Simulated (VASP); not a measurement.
# PbTe: molecular dynamics with a thermostat

PbTe, Fm-3m (no. 225), 8 atoms in the cell. PBE, molecular dynamics; PAW potentials Pb, Te (PBE set).

Ensemble: NVT; Temperature set (K): 600.

## Input

INCAR:
```
GGA = PE ; PREC = Normal
ENCUT = 200 ; EDIFF = 1E-5
NELMIN = 4 ; NELM = 60
ALGO = Normal ; LREAL = Auto
LASPH = True ; ISMEAR = 0
SIGMA = 0.05 ; ISYM = 0
LWAVE = False ; LCHARG = False
IBRION = 0 ; NSW = 80
POTIM = 4.0 ; TEBEG = 600
TEEND = 600 ; ISIF = 2
MDALGO = 1 ; ANDERSEN_PROB = 0.05
RANDOM_SEED = 549302 0 0 ; KPAR = 2
```

KPOINTS:
```
k-points
0
Monkhorst-Pack
  2 2 2
```

POSCAR:
```
TePb
1.0
    6.4620000000      0.0000000000      0.0000000000
    0.0000000000      6.4620000000      0.0000000000
    0.0000000000      0.0000000000      6.4620000000
Pb Te
4 4
Direct
    0.0000000000      0.0000000000      0.0000000000
    0.0000000000      0.5000000000      0.5000000000
    0.5000000000      0.0000000000      0.5000000000
    0.5000000000      0.5000000000      0.0000000000
    0.5000000000      0.0000000000      0.0000000000
    0.5000000000      0.5000000000      0.5000000000
    0.0000000000      0.0000000000      0.5000000000
    0.0000000000      0.5000000000      0.0000000000
```

Commands:
```
cat potpaw_PBE.64/Pb/POTCAR potpaw_PBE.64/Te/POTCAR > POTCAR
mpirun -np 2 vasp_std > vasp.out
```

## Result

- Mean temperature (K): 596
- Rise of the mean potential energy above the start (meV/atom): 49.4
- Electronic steps per ionic step after the first: 4.1

Course of the run:

| Time (fs) | Temperature (K) | Potential energy less the first (meV/atom) |
|---|---|---|
| 4 | 600 | 0.0 |
| 28 | 514 | 10.2 |
| 52 | 510 | 33.2 |
| 76 | 375 | 60.3 |
| 100 | 667 | 50.3 |
| 124 | 589 | 41.3 |
| 148 | 599 | 48.8 |
| 176 | 535 | 75.7 |
| 200 | 390 | 91.4 |
| 224 | 557 | 80.9 |
| 248 | 717 | 52.1 |
| 272 | 859 | 36.1 |
| 296 | 784 | 40.4 |
| 320 | 860 | 48.9 |

REPORT:
```
MDALGO =   1
         ANDERSEN_PROB =  0.05000000
               SCALING =       0
                 CNEXP =     9.000   14.000
           RANDOM_SEED =            549302                0                0

   original number of atomic DOF:         21
   number of independent constraints:      0
   number of active DOF:                  21

========================================
         MD step No.       1
========================================

  Atomic velocities initialized by STEP_tb

  >Energies
                    E_tot             E_pot             E_kin               EPS                ES
   e_b>   -0.31774393E+02   -0.32317289E+02    0.54289535E+00    0.00000000E+00    0.00000000E+00

  >Temperature
               T_sim     T_inst
   tmprt>    600.000    600.000

  >Thermostat, num. of collisions:                0

           RANDOM_SEED =            549302              102                0

[... steps left out ...]

========================================
         MD step No.      80
========================================

  >Energies
                    E_tot             E_pot             E_kin               EPS                ES
   e_b>   -0.31147787E+02   -0.31925937E+02    0.77814947E+00    0.00000000E+00    0.00000000E+00

  >Temperature
               T_sim     T_inst
   tmprt>    600.000    859.999

  >Thermostat, num. of collisions:                0

           RANDOM_SEED =            549302             5000                0
```

OSZICAR:
```
N       E                     dE             d eps       ncg     rms          rms(c)
DAV:   1     0.109184036744E+03    0.10918E+03   -0.80942E+03   200   0.573E+02
DAV:   2    -0.235308911498E+02   -0.13271E+03   -0.13161E+03   245   0.130E+02
DAV:   3    -0.324000346361E+02   -0.88691E+01   -0.88517E+01   238   0.387E+01
DAV:   4    -0.325839780611E+02   -0.18394E+00   -0.18387E+00   280   0.640E+00
DAV:   5    -0.325883280810E+02   -0.43500E-02   -0.43493E-02   248   0.941E-01    0.148E+01
DAV:   6    -0.323141751630E+02    0.27415E+00   -0.79016E-01   248   0.279E+00    0.904E+00
DAV:   7    -0.323260313785E+02   -0.11856E-01   -0.49579E-01   288   0.227E+00    0.184E+00
DAV:   8    -0.323168239333E+02    0.92074E-02   -0.74855E-02   256   0.100E+00    0.111E+00
DAV:   9    -0.323173055871E+02   -0.48165E-03   -0.32070E-03   272   0.270E-01    0.326E-01
DAV:  10    -0.323172439901E+02    0.61597E-04   -0.21597E-03   304   0.145E-01    0.118E-01
DAV:  11    -0.323172645365E+02   -0.20546E-04   -0.10434E-04   272   0.448E-02    0.462E-02
DAV:  12    -0.323172919252E+02   -0.27389E-04   -0.58038E-05   240   0.328E-02    0.936E-02
[... left out ...]
     77 T=   724. E= -.31301026E+02 F= -.31956151E+02 E0= -.31956151E+02  EK= 0.65512E+00 SP= 0.00E+00 SK= 0.00E+00
     79 T=   868. E= -.31147773E+02 F= -.31933231E+02 E0= -.31933231E+02  EK= 0.78546E+00 SP= 0.00E+00 SK= 0.00E+00
[... last step whole ...]
       N       E                     dE             d eps       ncg     rms          rms(c)
DAV:   1    -0.319256699358E+02    0.75586E-02   -0.22933E-02   288   0.157E+00    0.941E-02
DAV:   2    -0.319259406462E+02   -0.27071E-03   -0.30461E-03   232   0.212E-01    0.413E-02
DAV:   3    -0.319259389828E+02    0.16634E-05   -0.56827E-05   272   0.337E-02    0.276E-02
DAV:   4    -0.319259368560E+02    0.21269E-05   -0.40395E-06   184   0.900E-03
     80 T=   860. E= -.31147787E+02 F= -.31925937E+02 E0= -.31925937E+02  EK= 0.77815E+00 SP= 0.00E+00 SK= 0.00E+00
```

Limits: 320 fs of 8 atoms are too short for converged averages.

VASP 6.6.1 took 127 s on 2 cores (Intel Xeon 6975P-C (Granite Rapids)), a shared host.
